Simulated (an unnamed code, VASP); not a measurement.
# Cross-check of KCl between VASP and the unnamed code, part 2 of 2

Wanted: the spread between two codes on one cell, functional and k mesh.  The structure shown is the end of the VASP relaxation below.

VASP 6.6.1 and the unnamed code.

So far: The structure; VASP: relaxation, PBEsol.

### Step 3. The unnamed code: single point, PBEsol

Level of this step: the unnamed code beside VASP: Kohn-Sham DFT, plane waves, PBEsol (unnamed code).

The unnamed code runs on its default PAW (the set named soft_2) files.

The same cell, functional, mesh and smearing now go to the unnamed code, which takes its cutoff from its data sets.

input.yaml reads:

```yaml
crystal:
  lattice:
    - [8.92679885, 0.0, 0.0]
    - [-4.46339942, 7.73083458, 0.0]
    - [0.0, 0.0, 25.75522555]
  atoms:
    - { symbol: Cl, position: [0.16666667, 0.33333333, 0.30518079] }
    - { symbol: Cl, position: [0.16666667, 0.83333333, 0.30518079] }
    - { symbol: Cl, position: [0.66666667, 0.33333333, 0.30518079] }
    - { symbol: Cl, position: [0.66666667, 0.83333333, 0.30518079] }
    - { symbol: Cl, position: [0.5, 0.5, 0.4733555] }
    - { symbol: Cl, position: [0.5, 0.0, 0.4733555] }
    - { symbol: Cl, position: [0.0, 0.5, 0.4733555] }
    - { symbol: Cl, position: [0.0, 0.0, 0.4733555] }
    - { symbol: K, position: [0.33333333, 0.16666667, 0.37593051] }
    - { symbol: K, position: [0.33333333, 0.66666667, 0.37593051] }
    - { symbol: K, position: [0.83333333, 0.16666667, 0.37593051] }
    - { symbol: K, position: [0.83333333, 0.66666667, 0.37593051] }
    - { symbol: K, position: [0.66666667, 0.33333333, 0.52456134] }
    - { symbol: K, position: [0.66666667, 0.83333333, 0.52456134] }
    - { symbol: K, position: [0.16666667, 0.33333333, 0.52456134] }
    - { symbol: K, position: [0.16666667, 0.83333333, 0.52456134] }
hamiltonian:
  xc: pbesol
  pseudopotentials: { kind: paw }
kpoints:
  mp_grid: { grid: [2, 2, 1] }
scf:
  occupations: { method: gaussian, width: 0.05 }
  n_extra_bands: 8
efield:
  axis: 3
  dipole_correction: true
  ramp_width: 0.04
output:
  forces: true
  eigenvalues: true
```

The run is started by

```
> dft run input.yaml --threads 4 --pin off --max-ram 9216MiB --backend cpu --events-out ev --progress --plain --runs-dir out
```

Numbers of over 12 decimals in the logs are rounded to 6 here.

Log:

```text
scf.n_extra_bands = 8 over 64 filled bands (N_el = 128.0): the run solves 72 bands
Engine: dft, aarch64-unknown-linux-gnu
Pseudopotentials: kind: paw
Pseudopotential: Cl, paw, valence charge 7, recommended cutoff 420 eV (normal), Cl.paw
Pseudopotential: K, paw, valence charge 9, recommended cutoff 420 eV (normal), K.paw
Functional definition: PBEsol
  exchange = pbesol_x
  correlation = pbesol_c
Crystal: 16 atoms, lattice volume = 1777.409 Å³
Basis set: ecut = 420 eV, 34653 PW (Γ), exchange–correlation on 120×120×360 points (8 copies of the dense FFT grid, shifted against one another)
Bands: 72, of which v1, the nominal top of the filled ones, is band 64 counted from 1 (63 counted from 0)
Symmetry: 24 space group operations
Space group: P3m1 (ITA 156), of the structure as read, at distance tolerance 1.2e-4 Å
k-points: 2 of 4
Non-local potential: Cl, projectors of the file, l = 0: 2, l = 1: 2, l = 2: 2
Non-local potential: K, projectors of the file, l = 0: 3, l = 1: 2, l = 2: 2
PAW form: soft (Blöchl's): semilocal exchange-correlation on the pseudo side does not see the compensation charge
PAW frozen core: Cl, regenerated for the run's functional, and the local potential with it (the file was generated under x = pbe(κ = 0.804, μ = 0.219515), c = pbe(β = 0.066725))
PAW frozen core: K, regenerated for the run's functional, and the local potential with it (the file was generated under x = pbe(κ = 0.804, μ = 0.219515), c = pbe(β = 0.066725))
PAW one-centre angular grid: Cl, 110 points (default); XC on 64 Gauss nodes
PAW one-centre angular grid: K, 110 points (default); XC on 64 Gauss nodes
Initial density: superposition of atomic densities (neutral atoms: chi_scale 0, normalization atom), corrected by the library's trained network
Initial wavefunctions: pseudopotential atomic-orbital guess
Functional: x = pbesol(κ = 0.804, μ = 0.123457), c = pbesol(β = 0.046)
SCF iter   1: F=—  HF=-20636.804264 eV  |F-HF|=—  |Δ(HF+E_count)|=         —  Δρ=3.38e-3  dr2=4.15e0  ethr=1.77e-3  p=2.132 e·Å  D=2.17e-1 V/Å  ΔV_dip=-5.59 eV  dr2_dipole=1.87e0  V_vac-E_F(+/−)=2.94/8.53 eV  ⟨swp⟩=12.0  Hψ=783  notcnv=0
efield: sawtooth ramp at fractional position 0.8949 (placed from the atoms, in the widest stretch of the axis that holds none; the zero of the levels goes with the place), width 0.0400; the density the first Hamiltonian is built on has a dipole p = 2.132 e·Å; the dipole correction subtracts the counter field D = 2.17e-1 V/Å, which shifts the + side's vacuum level by -5.59 eV against the − side's; the planar-averaged density in the ramp window peaks in size at 4.8e-7 e/Å³
preconditioner: auto → LDOS  [insulator: Δε(μ)=0.165 eV  Ē_g=4.333 eV  σ=0.050 eV  W_gap=0.98  n_scr=176 (ndim 8)  ℏωp=6.1 eV  f_vac=0.618  D(μ)=1.04/eV (n_scr^D=2)  ε∞_Penn≈3.0  β→1.0]
SCF iter   2: F=—  HF=-20637.139602 eV  |F-HF|=—  |Δ(HF+E_count)|=   3.35e-1  Δρ=1.27e-2  dr2=4.65e1  ethr=1.77e-3  p=2.606 e·Å  D=2.65e-1 V/Å  ΔV_dip=-6.83 eV  dr2_dipole=2.20e1  V_vac-E_F(+/−)=1.72/8.55 eV  ⟨swp⟩=3.0  Hψ=182  notcnv=0  defer=7  recentre
SCF iter   3: F=—  HF=-20636.749753 eV  |F-HF|=—  |Δ(HF+E_count)|=   3.90e-1  Δρ=3.08e-3  dr2=3.66e0  ethr=1.77e-3  p=2.152 e·Å  D=2.19e-1 V/Å  ΔV_dip=-5.64 eV  dr2_dipole=1.72e0  V_vac-E_F(+/−)=2.87/8.51 eV  ⟨swp⟩=2.5  Hψ=146  notcnv=0  defer=7
SCF iter   4: F=—  HF=-20636.632901 eV  |F-HF|=—  |Δ(HF+E_count)|=   1.17e-1  Δρ=1.18e-3  dr2=6.12e-1  ethr=1.77e-3  p=2.251 e·Å  D=2.29e-1 V/Å  ΔV_dip=-5.90 eV  dr2_dipole=2.80e-1  V_vac-E_F(+/−)=2.65/8.55 eV  ⟨swp⟩=1.0  Hψ=172  notcnv=0  defer=1
SCF iter   5: F=—  HF=-20636.581594 eV  |F-HF|=—  |Δ(HF+E_count)|=   5.13e-2  Δρ=1.09e-3  dr2=5.10e-1  ethr=4.78e-4  p=2.331 e·Å  D=2.37e-1 V/Å  ΔV_dip=-6.11 eV  dr2_dipole=2.35e-1  V_vac-E_F(+/−)=2.43/8.54 eV  ⟨swp⟩=1.0  Hψ=137  notcnv=0  defer=7
SCF iter   6: F=—  HF=-20637.225178 eV  |F-HF|=—  |Δ(HF+E_count)|=   6.44e-1  Δρ=1.22e-2  dr2=4.69e1  ethr=3.98e-4  p=2.684 e·Å  D=2.73e-1 V/Å  ΔV_dip=-7.04 eV  dr2_dipole=2.28e1  V_vac-E_F(+/−)=1.52/8.56 eV  ⟨swp⟩=3.5  Hψ=197  notcnv=0  defer=7  recentre
SCF iter   7: F=—  HF=-20636.504107 eV  |F-HF|=—  |Δ(HF+E_count)|=   7.21e-1  Δρ=1.77e-3  dr2=9.70e-1  ethr=3.98e-4  p=2.527 e·Å  D=2.57e-1 V/Å  ΔV_dip=-6.62 eV  dr2_dipole=4.72e-1  V_vac-E_F(+/−)=1.89/8.52 eV  ⟨swp⟩=2.5  Hψ=179  notcnv=0  defer=5
SCF iter   8: F=—  HF=-20636.498395 eV  |F-HF|=—  |Δ(HF+E_count)|=   5.71e-3  Δρ=4.52e-4  dr2=6.47e-2  ethr=3.98e-4  p=2.501 e·Å  D=2.55e-1 V/Å  ΔV_dip=-6.56 eV  dr2_dipole=2.93e-2  V_vac-E_F(+/−)=1.95/8.50 eV  ⟨swp⟩=1.0  Hψ=139  notcnv=0  defer=5
SCF iter   9: F=—  HF=-20636.498505 eV  |F-HF|=—  |Δ(HF+E_count)|=   1.10e-4  Δρ=4.40e-4  dr2=6.18e-2  ethr=5.05e-5  p=2.499 e·Å  D=2.54e-1 V/Å  ΔV_dip=-6.55 eV  dr2_dipole=2.84e-2  V_vac-E_F(+/−)=1.95/8.51 eV  ⟨swp⟩=1.0  Hψ=139  notcnv=0  defer=5
SCF iter  10: F=—  HF=-20636.498176 eV  |F-HF|=—  |Δ(HF+E_count)|=   3.29e-4  Δρ=3.35e-4  dr2=3.53e-2  ethr=4.83e-5  p=2.499 e·Å  D=2.54e-1 V/Å  ΔV_dip=-6.55 eV  dr2_dipole=1.61e-2  V_vac-E_F(+/−)=1.96/8.51 eV  ⟨swp⟩=1.0  Hψ=139  notcnv=0  defer=5
SCF iter  11: F=—  HF=-20636.498081 eV  |F-HF|=—  |Δ(HF+E_count)|=   9.51e-5  Δρ=2.96e-4  dr2=2.71e-2  ethr=2.75e-5  p=2.494 e·Å  D=2.54e-1 V/Å  ΔV_dip=-6.54 eV  dr2_dipole=1.27e-2  V_vac-E_F(+/−)=1.97/8.51 eV  ⟨swp⟩=1.0  Hψ=139  notcnv=0  defer=5
SCF iter  12: F=—  HF=-20636.498226 eV  |F-HF|=—  |Δ(HF+E_count)|=   1.44e-4  Δρ=3.44e-4  dr2=3.69e-2  ethr=2.11e-5  p=2.491 e·Å  D=2.54e-1 V/Å  ΔV_dip=-6.53 eV  dr2_dipole=1.76e-2  V_vac-E_F(+/−)=1.98/8.51 eV  ⟨swp⟩=1.0  Hψ=139  notcnv=0  defer=5
SCF iter  13: F=—  HF=-20636.497788 eV  |F-HF|=—  |Δ(HF+E_count)|=   4.38e-4  Δρ=6.59e-5  dr2=1.30e-3  ethr=2.11e-5  p=2.494 e·Å  D=2.54e-1 V/Å  ΔV_dip=-6.54 eV  dr2_dipole=6.25e-4  V_vac-E_F(+/−)=1.97/8.51 eV  ⟨swp⟩=1.0  Hψ=139  notcnv=0  defer=5
SCF iter  14: F=—  HF=-20636.497799 eV  |F-HF|=—  |Δ(HF+E_count)|=   1.08e-5  Δρ=3.36e-5  dr2=3.35e-4  ethr=1.02e-6  p=2.495 e·Å  D=2.54e-1 V/Å  ΔV_dip=-6.54 eV  dr2_dipole=1.57e-4  V_vac-E_F(+/−)=1.97/8.51 eV  ⟨swp⟩=1.0  Hψ=139  notcnv=0  defer=5
SCF iter  15: F=—  HF=-20636.497751 eV  |F-HF|=—  |Δ(HF+E_count)|=   4.77e-5  Δρ=6.65e-6  dr2=1.28e-5  ethr=2.61e-7  p=2.495 e·Å  D=2.54e-1 V/Å  ΔV_dip=-6.54 eV  dr2_dipole=6.41e-6  V_vac-E_F(+/−)=1.97/8.51 eV  ⟨swp⟩=1.0  Hψ=139  notcnv=0  defer=5
SCF iter  16: F=—  HF=-20636.498003 eV  |F-HF|=—  |Δ(HF+E_count)|=   2.51e-4  Δρ=2.11e-6  dr2=1.47e-6  ethr=1.00e-8  p=2.495 e·Å  D=2.54e-1 V/Å  ΔV_dip=-6.54 eV  dr2_dipole=6.32e-7  V_vac-E_F(+/−)=1.97/8.51 eV  ⟨swp⟩=2.0  Hψ=150  notcnv=0  defer=5
SCF iter  17: F=—  HF=-20636.498003 eV  |F-HF|=—  |Δ(HF+E_count)|=   5.69e-8  Δρ=8.96e-7  dr2=2.97e-7  ethr=1.15e-9  p=2.495 e·Å  D=2.54e-1 V/Å  ΔV_dip=-6.54 eV  dr2_dipole=1.31e-7  V_vac-E_F(+/−)=1.97/8.51 eV  ⟨swp⟩=2.0  Hψ=146  notcnv=0  defer=5
SCF iter  18: F=-20636.498003 eV  HF=-20636.498003 eV  |F-HF|=2.38e-8  |Δ(HF+E_count)|=   9.30e-9  Δρ=3.95e-7  dr2=2.18e-8  ethr=7.81e-11  p=2.494 e·Å  D=2.54e-1 V/Å  ΔV_dip=-6.54 eV  dr2_dipole=1.01e-8  V_vac-E_F(+/−)=1.97/8.51 eV  ⟨swp⟩=15.5  Hψ=561  notcnv=0
SCF 1 converged in 18 iterations: F = -20636.498003 eV  dr2 = 2.18e-8
  greatest PAW one-centre occupation: 0.987 electrons in one spin orbital (limit 2), on the K atom at site 15 (counted from 0), in its partial waves of l = 0
SCF converged after 18 iterations
Free energy (F): -20636.498003 eV
Harris-Foulkes:  -20636.498003 eV  (|F-HF|=2.38e-8)
Internal energy: -20636.455371 eV  (E = F + TS)
E sigma→0 (E₀):  -20636.476687 eV
Entropy (-TS):   -0.042632 eV (-2.665 meV/atom)
Fermi energy:    -2.739142 eV
Dipole field:    D = 0.253909 V/Å  (p = 2.494047 e·Å, saw-weighted, corrected)
Work function:   Φ+ = 1.9731 eV   Φ− = 8.5126 eV
Levels:          The Fermi level and band energies are counted from a zero that moves with the ramp; work functions are not
--- Per-component energies (eV) ---
  E_band       = -1847.698271
  E_kinetic    = 3312.681489
  E_local      = -52659.857630  (includes V_loc(G=0)·N_el)
  E_nonlocal   = 340.004980
  E_hartree    = 24826.978392
  E_xc         = -1911.965090
  E_vxc        = -2275.030031  (∫ρ·V_xc dr)
  E_paw        = -11228.179675  (= ΣΔE_a)
  E_vpaw       = -212.813985  (= ΣTr[D̂ρ^β])
  E_aug_tail   = 0.000723  (compensation charges beyond the density's cutoff)
  E_efield     = 0.316631  (sawtooth field / dipole correction)
  E_vefield    = -6.646676  (∫n·V_field dr)
  E_ewald      = 16682.074271
  E_core_change = 1.490538  (= ΣΔE_core)
  E_smearing   = -0.042632  (= −TS)
  E_closure    = 0.000000  (closes the sum)
  Σ components = -20636.498003   (vs F -20636.498003, Δ=0.00e0)
--- Forces (eV/Å), atoms counted from 1 ---
  atom   1  Cl     0.00000000    -0.00000000     1.10398118
  atom   2  Cl     0.00000000    -0.00000000     1.10398118
  atom   3  Cl     0.00000000    -0.00000000     1.10398118
  atom   4  Cl     0.00000000    -0.00000000     1.10398118
  atom   5  Cl     0.00000000    -0.00000000     0.11149050
  atom   6  Cl     0.00000000    -0.00000000     0.11149050
  atom   7  Cl     0.00000000    -0.00000000     0.11149050
  atom   8  Cl     0.00000000    -0.00000000     0.11149050
  atom   9  K     -0.00000000     0.00000000    -1.09999234
  atom  10  K     -0.00000000     0.00000000    -1.09999234
  atom  11  K     -0.00000000     0.00000000    -1.09999234
  atom  12  K     -0.00000000     0.00000000    -1.09999234
  atom  13  K     -0.00000000    -0.00000000    -0.11547914
  atom  14  K     -0.00000000    -0.00000000    -0.11547914
  atom  15  K     -0.00000000    -0.00000000    -0.11547914
  atom  16  K     -0.00000000    -0.00000000    -0.11547914
  max |Σ_I F_I| component: 8.37e-7 eV/Å
--- Band table (eV) ---
  k-point 0: bands = [... 60 lower, -2.8479, -2.8479, -2.8479, -2.7365, -2.7365, -1.3273, -1.2568, -1.2568, ... 4 higher]
  k-point 1: bands = [... 60 lower, -2.9754, -2.9754, -2.7928, -2.7928, -2.6882, -2.6882, -1.6038, -1.6038, ... 4 higher]
```

Elapsed: 7.1 s, on 4 threads of Arm Neoverse V1, shared host; peak memory 1.9 GiB; 27 s of CPU time.

### Step 4. Comparison

Known differences besides the PAW data sets themselves: the data sets hold 128 valence electrons in the unnamed code (default PAW (the set named soft_2) files) and 112 in VASP; the cutoff is 420 eV in the unnamed code and 400 eV in VASP (PREC = Normal, projectors in real space); the unnamed code makes its cores anew for this functional, VASP keeps those of its PBE data sets; VASP leaves aspherical gradient terms in its spheres out (LASPH is not set), the unnamed code keeps them. Total energies have different zeros and are not compared.

Forces on 10 of the 16 atoms, picked by the larger force of the two programs (eV/Å; atoms numbered as in POSCAR):

```csv
atom,"unnamed code x, y, z","VASP x, y, z"
Cl1,"0.000, 0.000, 1.104","0.000, 0.000, 1.044"
Cl2,"0.000, 0.000, 1.104","0.000, 0.000, 1.044"
Cl3,"0.000, 0.000, 1.104","0.000, 0.000, 1.044"
Cl4,"0.000, 0.000, 1.104","0.000, 0.000, 1.044"
K9,"0.000, 0.000, -1.100","0.000, 0.000, -1.039"
K10,"0.000, 0.000, -1.100","0.000, 0.000, -1.039"
K11,"0.000, 0.000, -1.100","0.000, 0.000, -1.039"
K12,"0.000, 0.000, -1.100","0.000, 0.000, -1.039"
K13,"0.000, 0.000, -0.115","0.000, 0.000, -0.020"
K14,"0.000, 0.000, -0.115","0.000, 0.000, -0.020"
```

The forces differ by 46 meV/Å r.m.s., which is 10.9 % of the r.m.s. force of 0.43 eV/Å (both taken over all components, held atoms included).

### Step 5. Looking for the cause

The difference is large enough to ask for its cause, so further runs change the set-up of one program at a time, as the table lists.

```csv
run,r.m.s. force difference (% of the r.m.s. force)
as above,11
"cores kept as stored, as VASP does, whose cores stay as stored",11
The unnamed code's larger PAW set (cutoff 900 eV),11
norm-conserving potentials (cutoff 1007 eV),11
```

### Step 6. What came out

```yaml
r_m_s_force_difference_single_point_pbesol: 11 % of the r.m.s. force
```

What this shows: The r.m.s. force difference is 11 % of the r.m.s. force (single point, PBEsol), beyond the 3 % picked in this series as the mark of a large difference. For single point, PBEsol: no further run halves the r.m.s. force difference; only the unnamed code's side was varied, and the unnamed code's runs with other potentials lie closer to each other than to VASP, which for this quantity points to VASP's side; this was not tested here. Differences of this kind measure data sets and numerical settings, not the functional's error against experiment.

[Lines on the potential files, build, host, timing and source positions are cut from VASP's logs without a mark.]

[Logs are printed without paths, hosts, clocks, repeated set-up lines and the standing remarks that a program may print on its own settings, such as how far it seeks lower states.]

[Hosts, paths, dates, database ids (printed as entryN), source tags and the programs' standing remarks are cut or masked in the printed files.]
